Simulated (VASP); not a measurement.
# YIn3 (Pm-3m) in VASP: single point with r2SCAN

Aim: the single point of YIn3 with r2SCAN.

All numbers are computed with VASP 6.6.1; they aren't measurements. Logs are shortened: lines on timing, memory, paths and dates and some standing lists are left out, and cuts for length are marked.

### Step 1. The cell of the first run

It takes space group Pm-3m (No. 221, cubic). Conventional cell: a = 4.626 Å, b = 4.626 Å, c = 4.626 Å, α = 90.00°, β = 90.00°, γ = 90.00°. Within 4.3 Å of Y (site symmetry m-3m) lie 12 In at 3.27 Å. In (site symmetry 4/mmm) has 4 Y at 3.27 Å and 8 In at 3.27 Å within 4.3 Å.

### Step 2. Single point, r2SCAN

POSCAR reads:

```
YIn3
1.0
    4.6256449200      0.0000000000      0.0000000000
    0.0000000000      4.6256449200      0.0000000000
    0.0000000000      0.0000000000      4.6256449200
Y In
1 3
Direct
    0.0000000000      0.0000000000      0.0000000000
    0.0000000000      0.5000000000      0.5000000000
    0.5000000000      0.5000000000      0.0000000000
    0.5000000000      0.0000000000      0.5000000000
```

INCAR.step1 reads:

```
SYSTEM = YIn3
PREC = Accurate
ENCUT = 520
ISMEAR = -5
SIGMA = 0.05
LREAL = .False.
LASPH = .True.
NELM = 100
LMAXMIX = 4
GGA = PE
ALGO = Normal
EDIFF = 1E-4
LWAVE = .True.
LCHARG = .False.
```

INCAR.step2 reads:

```
SYSTEM = YIn3
PREC = Accurate
ENCUT = 520
EDIFF = 1E-6
ISMEAR = -1
SIGMA = 0.05
LREAL = .False.
LASPH = .True.
NELM = 100
ALGO = Normal
ISIF = 2
LWAVE = .False.
LCHARG = .False.
LMAXMIX = 4
METAGGA = R2SCAN
LMIXTAU = .True.
LORBIT = 11
ISTART = 1
```

KPOINTS reads:

```
Automatic mesh
0
Gamma
  8 8 8
  0 0 0
```

Potentials or basis: VASP PAW PBE potentials, release 64 (Y_sv, In_d).

Started as:

```bash
$ cat potpaw_PBE.64/Y_sv/POTCAR potpaw_PBE.64/In_d/POTCAR > POTCAR
$ cp INCAR.step1 INCAR
$ mpirun -np 1 vasp_std > vasp.out
$ cp INCAR.step2 INCAR
$ mpirun -np 1 vasp_std > vasp.out
```

OUTCAR:

```text
SYSTEM = YIn3
   PREC = Accurate
   ENCUT = 520
   EDIFF = 1E-6
   ISMEAR = -1
   LREAL = .False.
   LASPH = .True.
   NELM = 100
   ISIF = 2
   METAGGA = R2SCAN
   LORBIT = 11
   ISTART = 1

 ion  position               nearest neighbor table
   1  0.000  0.000  0.000-   2 3.27   3 3.27   4 3.27   2 3.27   4 3.27   2 3.27   3 3.27   2 3.27
                             3 3.27   4 3.27   4 3.27   3 3.27
   2  0.000  0.500  0.500-   1 3.27   3 3.27   4 3.27   1 3.27   3 3.27   1 3.27   4 3.27   1 3.27
                             3 3.27   4 3.27   3 3.27   4 3.27
   3  0.500  0.500  0.000-   1 3.27   2 3.27   4 3.27   2 3.27   4 3.27   1 3.27   4 3.27   4 3.27
                             1 3.27   2 3.27   2 3.27   1 3.27
   4  0.500  0.000  0.500-   1 3.27   2 3.27   3 3.27   1 3.27   3 3.27   2 3.27   3 3.27   3 3.27
                             1 3.27   2 3.27   1 3.27   2 3.27

  LATTYP: Found a simple cubic cell.
 ALAT       =     4.6256449200

  Lattice vectors:

 A1 = (   4.6256449200,   0.0000000000,   0.0000000000)
 A2 = (   0.0000000000,   4.6256449200,   0.0000000000)
 A3 = (   0.0000000000,   0.0000000000,   4.6256449200)

Analysis of symmetry for initial positions (statically):
=====================================================================
 Subroutine PRICEL returns:
 Original cell was already a primitive cell.

 Routine SETGRP: Setting up the symmetry group for a
 simple cubic supercell.

 Subroutine GETGRP returns: Found 48 space group operations
 (whereof 48 operations were pure point group operations)
 out of a pool of 48 trial point group operations.

The static configuration has the point symmetry O_h .

Analysis of symmetry for dynamics (positions and initial velocities):
=====================================================================
 Subroutine PRICEL returns:
 Original cell was already a primitive cell.

 Routine SETGRP: Setting up the symmetry group for a
 simple cubic supercell.

 Subroutine GETGRP returns: Found 48 space group operations
 (whereof 48 operations were pure point group operations)
 out of a pool of 48 trial point group operations.

The dynamic configuration has the point symmetry O_h .

 Subroutine INISYM returns: Found 48 space group operations
 (whereof 48 operations are pure point group operations),
 and found     1 'primitive' translations

----------------------------------------------------------------------------------------

                                     Primitive cell

  volume of cell :      98.9730

  direct lattice vectors                    reciprocal lattice vectors
     4.625644920  0.000000000  0.000000000     0.216186071  0.000000000  0.000000000
     0.000000000  4.625644920  0.000000000     0.000000000  0.216186071  0.000000000
     0.000000000  0.000000000  4.625644920     0.000000000  0.000000000  0.216186071

  length of vectors
     4.625644920  4.625644920  4.625644920     0.216186071  0.216186071  0.216186071

  position of ions in fractional coordinates (direct lattice)
     0.000000000  0.000000000  0.000000000
     0.000000000  0.500000000  0.500000000
     0.500000000  0.500000000  0.000000000
     0.500000000  0.000000000  0.500000000

  ion indices of the primitive-cell ions
   primitive index   ion index
                 1           1
                 2           2
                 3           3
                 4           4

----------------------------------------------------------------------------------------

 KPOINTS: Automatic mesh

Automatic generation of k-mesh.
 Grid dimensions read from file:
 generate k-points for:    8    8    8

 Generating k-lattice:

  Cartesian coordinates                     Fractional coordinates (reciprocal lattice)
     0.027023259  0.000000000  0.000000000     0.125000000  0.000000000  0.000000000
     0.000000000  0.027023259  0.000000000     0.000000000  0.125000000  0.000000000
     0.000000000  0.000000000  0.027023259     0.000000000  0.000000000  0.125000000

  Length of vectors
     0.027023259  0.027023259  0.027023259

  Shift w.r.t. Gamma in fractional coordinates (k-lattice)
     0.000000000  0.000000000  0.000000000

 Subroutine IBZKPT returns following result:
 ===========================================

 Found     35 irreducible k-points:

 Following reciprocal coordinates:
            Coordinates               Weight
  0.000000  0.000000  0.000000      1.000000
  0.125000  0.000000  0.000000      6.000000
  0.250000  0.000000  0.000000      6.000000
  0.375000  0.000000  0.000000      6.000000
  0.500000  0.000000  0.000000      3.000000
  0.125000  0.125000  0.000000     12.000000
[... 16 lines left out ...]
  0.375000  0.375000  0.125000     24.000000
  0.500000  0.375000  0.125000     24.000000
 [... further k-points ...]
   k-points           NKPTS =     35   k-points in BZ     NKDIM =     35   number of bands    NBANDS=     30
   number of dos      NEDOS =    301   number of ions     NIONS =      4
   total plane-waves  NPLWV =  46656
   dimension x,y,z NGX =    36 NGY =   36 NGZ =   36
   dimension x,y,z NGXF=    72 NGYF=   72 NGZF=   72
   ions per type =               1   3
   NGX,Y,Z   is equivalent  to a cutoff of  12.94, 12.94, 12.94 a.u.
   NGXF,Y,Z  is equivalent  to a cutoff of  25.88, 25.88, 25.88 a.u.
 SYSTEM =  YIn3
   PREC   = accura    normal or accurate (medium, high low for compatibility)
   ISTART =      1    job   : 0-new  1-cont  2-samecut
   ICHARG =      0    charge: 1-file 2-atom 10-const
   ISPIN  =      1    spin polarized calculation?
   LNONCOLLINEAR =      F non collinear calculations
   LSORBIT =      F    spin-orbit coupling
   LASPH  =      T    aspherical Exc in radial PAW
   ENCUT  =  520.0 eV  38.22 Ry    6.18 a.u.   8.60  8.60  8.60*2*pi/ulx,y,z
   NELM   =    100;   NELMIN=  2; NELMDL=  0     # of ELM steps
   EDIFF  = 0.1E-05   stopping-criterion for ELM
   LREAL  =      F    real-space projection
   EDIFFG = 0.1E-04   stopping-criterion for IOM
   NSW    =      0    number of steps for IOM
   IBRION =     -1    ionic relax: 0-MD 1-quasi-New 2-CG
   NFREE  =      0    steps in history (QN), initial steepest desc. (CG)
   ISIF   =      2    stress and relaxation
   ISYM   =      2    0-nonsym 1-usesym 2-fastsym
   POTIM  = 0.5000    time-step for ionic-motion
   TEBEG  =    0.0;   TEEND  =   0.0 temperature during run
   PSTRESS=    0.0 pullay stress
   NELECT =      50.0000    total number of electrons
   NUPDOWN=      -1.0000    fix difference up-down
   EMIN   =  10.00;   EMAX   =-10.00  energy-range for DOS
   EFERMI =   0.00;   METHOD = LEGACY
   ISMEAR =    -1;   SIGMA  =   0.05  broadening in eV -4-tet -1-fermi 0-gaus
   EFERMI_NEDOS =   21; number of points for ismear=-14 and -15
   IALGO  =     38    algorithm
   IMIX   =      4    mixing-type and parameters
     AMIX     =   0.40;   BMIX     =  1.00
     AMIX_MAG =   1.60;   BMIX_MAG =  1.00
  volume/ion in A,a.u.               =      24.74       166.98
  Fermi-wavevector in a.u.,A,eV,Ry     =   1.303845  2.463909 23.130055  1.700011
  Thomas-Fermi vector in A             =   2.434820
   LORBIT       =     11    0 simple, 1 ext, 2 COOP (PROOUT), +10 PAW based schemes
   METAGGA = R2SCAN    functional components
   LHFCALC =     F    Hartree Fock is set to
   AEXX    =    0.0000 exact exchange contribution
   IVDW    =     0    specifies the selected vdW correction
   LEPSILON=     F    determine dielectric tensor
   LRPA    =     F    only Hartree local field effects (RPA)
 non-spin polarized calculation
  energy-cutoff  :      520.00
  volume of cell :       98.97
 maximum number of plane-waves:      2685
 NGX is ok and might be reduce to    36
   NGX = 17   NGY = 17   NGZ = 17

 number of electron      49.9999952 magnetization

 Free energy of the ion-electron system (eV)
  ---------------------------------------------------
  ext. energy  EPLUGINS =         0.00000000
  ---------------------------------------------------
  free energy    TOTEN  =       -90.16819766 eV

  energy without entropy =      -90.15846275  energy(sigma->0) =      -90.16333020

 E-fermi :   7.3581     XC(G=0): -11.4017

 val. band max:        7.2955801425   @ k =   0.3750   0.1250   0.1250
 cond. band min:       7.3617714341   @ k =   0.2500   0.0000   0.0000
 fundamental gap:      0.0661912917
 Fermi energy:         7.3581420186

 k-point     1 :       0.0000    0.0000    0.0000
  band No.  band energies     occupation
      1     -37.0796      2.00000
      2     -16.4441      2.00000
      3     -16.4441      2.00000
      4     -16.4441      2.00000
      5      -8.0408      2.00000
      6      -8.0408      2.00000
[... 22 lines left out ...]
     29      10.4170      0.00000
     30      11.2362      0.00000

 k-point     2 :       0.1250    0.0000    0.0000
  band No.  band energies     occupation
      1     -37.0794      2.00000
      2     -16.4499      2.00000
      3     -16.4445      2.00000
      4     -16.4445      2.00000
      5      -8.0359      2.00000
      6      -8.0199      2.00000
[... 22 lines left out ...]
     29       9.7523      0.00000
     30      10.7597      0.00000

 k-point     3 :       0.2500    0.0000    0.0000
  band No.  band energies     occupation
      1     -37.0791      2.00000
      2     -16.4637      2.00000
      3     -16.4453      2.00000
      4     -16.4453      2.00000
      5      -8.0235      2.00000
      6      -7.9743      2.00000
[... 682 lines left out ...]
     29      10.7992      0.00000
     30      10.8904      0.00000

 k-point    24 :       0.5000    0.3750    0.1250
  band No.  band energies     occupation
      1     -37.0778      2.00000
      2     -16.4756      2.00000
      3     -16.4705      2.00000
      4     -16.4509      2.00000
      5      -7.8899      2.00000
      6      -7.8663      2.00000
[... 22 lines left out ...]
     29      10.1142      0.00000
     30      10.9793      0.00000

 [... further k-points ...]

------------------------ aborting loop because EDIFF is reached ----------------------------------------

  FORCE on cell =-STRESS in cart. coord.  units (eV):
  Direction    XX          YY          ZZ          XY          YZ          ZX
  --------------------------------------------------------------------------------------
  -------------------------------------------------------------------------------------
  Total       -0.2036307     -0.2036307     -0.2036307      0.0000000      0.0000000      0.0000000
  in kB       -3.2963774     -3.2963774     -3.2963774      0.0000000      0.0000000      0.0000000
  external PRESSURE =      -3.2963774 kB  Pullay stress =       0.0000000 kB

 VOLUME and BASIS-vectors are now :
 -----------------------------------------------------------------------------
  energy-cutoff  :      520.00
  volume of cell :       98.97
      direct lattice vectors                 reciprocal lattice vectors
     4.625644920  0.000000000  0.000000000     0.216186071  0.000000000  0.000000000
     0.000000000  4.625644920  0.000000000     0.000000000  0.216186071  0.000000000
     0.000000000  0.000000000  4.625644920     0.000000000  0.000000000  0.216186071

 POSITION                                       TOTAL-FORCE (eV/Angst)
 -----------------------------------------------------------------------------------
      0.00000      0.00000      0.00000         0.000000      0.000000      0.000000
      0.00000      2.31282      2.31282         0.000000      0.000000      0.000000
      2.31282      2.31282      0.00000         0.000000      0.000000      0.000000
      2.31282      0.00000      2.31282         0.000000      0.000000      0.000000
 -----------------------------------------------------------------------------------
    total drift:                                0.000000      0.000000      0.000000

  FREE ENERGIE OF THE ION-ELECTRON SYSTEM (eV)
  ---------------------------------------------------
  free  energy   TOTEN  =       -90.1681976628 eV

  energy  without entropy=      -90.1584627456  energy(sigma->0) =      -90.16333020

 total charge

# of ion       s       p       d       f       tot
--------------------------------------------------
    1        2.152   6.265   1.015   0.019   9.451
    2        0.918   0.710   9.841   0.000  11.469
    3        0.918   0.710   9.841   0.000  11.469
    4        0.918   0.710   9.841   0.000  11.469
--------------------------------------------------
tot          4.906   8.395  30.539   0.019  43.859
```

Wall time 6.5 min (1 thread of Intel Xeon Platinum 8175M at 2.50GHz (Skylake/Cascade Lake), shared host); peak memory 0.28 GiB.

Results:

| Item | Value |
| --- | --- |
| Free energy | -90.1682 eV |
| Pressure | -0.3 GPa |
| Band gap on the k mesh | zero (bands 25 and 26 overlap by 3.00 eV) |
| Valence electrons inside the program's atomic spheres | Y 9.45; In 11.47 |

Caveat: the PAW data sets were made with another functional, which shifts forces and pressure a little; spin-orbit coupling is left out, which moves the levels of the heavy elements.

The gap in the log of VASP goes by the Fermi energy; the results here count the filled bands.